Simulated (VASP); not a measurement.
# Co: energy at fixed spin moment

Co, P6_3/mmc (no. 194), 2 atoms in the cell. PBE, fixed spin moment; PAW potentials Co (PBE set).

The cell is changed on purpose: volume scaled by 0.94.

Volume against the source cell: 0.94.

## Input

INCAR.step1:
```
SYSTEM = Co
PREC = Accurate
ENCUT = 450
EDIFF = 1E-7
NELM = 200
ALGO = Normal
ISMEAR = 1
SIGMA = 0.1
LREAL = .False.
LASPH = .True.
LMAXMIX = 4
LORBIT = 11
LWAVE = .False.
LCHARG = .False.
GGA = PE
ISPIN = 2
ISIF = 2
NUPDOWN = 0.0
MAGMOM = 0 0
```

INCAR.step2, as INCAR.step1 but for:
```
- NUPDOWN = 0.0
- MAGMOM = 0 0
+ NUPDOWN = 0.65
+ MAGMOM = 0.325 0.325
```

INCAR.step3 to INCAR.step9 change the same tags: MAGMOM = 0.65 0.65, 0.975 0.975, 1.3 1.3, 1.625 1.625, 1.95 1.95, 2.275 2.275, 2.6 2.6; NUPDOWN = 1.3, 1.95, 2.6, 3.25, 3.9, 4.55, 5.2.

INCAR.step10, as INCAR.step9 but for:
```
- NUPDOWN = 5.2
```

KPOINTS:
```
k-points
0
Gamma
  19 19 10
```

POSCAR:
```
Co
1.0
    2.4215367659      0.0000000000      0.0000000000
   -1.2107683830      2.0971123555      0.0000000000
    0.0000000000      0.0000000000      3.9390568819
Co
2
Direct
    0.6666666667      0.3333333333      0.7500000000
    0.3333333333      0.6666666667      0.2500000000
```

Commands (each step's output is kept before the next begins):
```
cat potpaw_PBE.64/Co/POTCAR > POTCAR
cp INCAR.step1 INCAR
mpirun -np 4 vasp_std > vasp.out
rm WAVECAR CHG
cp INCAR.step2 INCAR
mpirun -np 4 vasp_std > vasp.out
rm WAVECAR CHG
cp INCAR.step3 INCAR
mpirun -np 4 vasp_std > vasp.out
rm WAVECAR CHG
cp INCAR.step4 INCAR
mpirun -np 4 vasp_std > vasp.out
rm WAVECAR CHG
cp INCAR.step5 INCAR
mpirun -np 4 vasp_std > vasp.out
rm WAVECAR CHG
cp INCAR.step6 INCAR
mpirun -np 4 vasp_std > vasp.out
rm WAVECAR CHG
cp INCAR.step7 INCAR
mpirun -np 4 vasp_std > vasp.out
rm WAVECAR CHG
cp INCAR.step8 INCAR
mpirun -np 4 vasp_std > vasp.out
rm WAVECAR CHG
cp INCAR.step9 INCAR
mpirun -np 4 vasp_std > vasp.out
rm WAVECAR CHG
cp INCAR.step10 INCAR
mpirun -np 4 vasp_std > vasp.out
```

## Result

- Moment at the minimum, by a parabola through the lowest point and its neighbours (muB per cell): 3.03
- Energy there by the same parabola, against the smallest moment (meV/atom): -179.4
- Moment left free (muB per cell): 3.07

Energy at fixed total moment:

| Moment (muB per cell) | Energy (meV/atom) | Pressure (GPa) |
|---|---|---|
| 0.00 | 0.0 | 7.4 |
| 0.65 | -11.1 | 7.9 |
| 1.30 | -43.4 | 9.4 |
| 1.95 | -90.1 | 12.1 |
| 2.60 | -143.8 | 16.0 |
| 3.25 | -170.1 | 21.5 |
| 3.90 | -33.2 | 29.6 |
| 4.55 | 307.0 | 40.3 |
| 5.20 | 886.2 | 54.1 |

VASP 6.6.1 took 370 s on 4 cores (Intel Xeon Platinum 8488C (Sapphire Rapids)), a shared host.
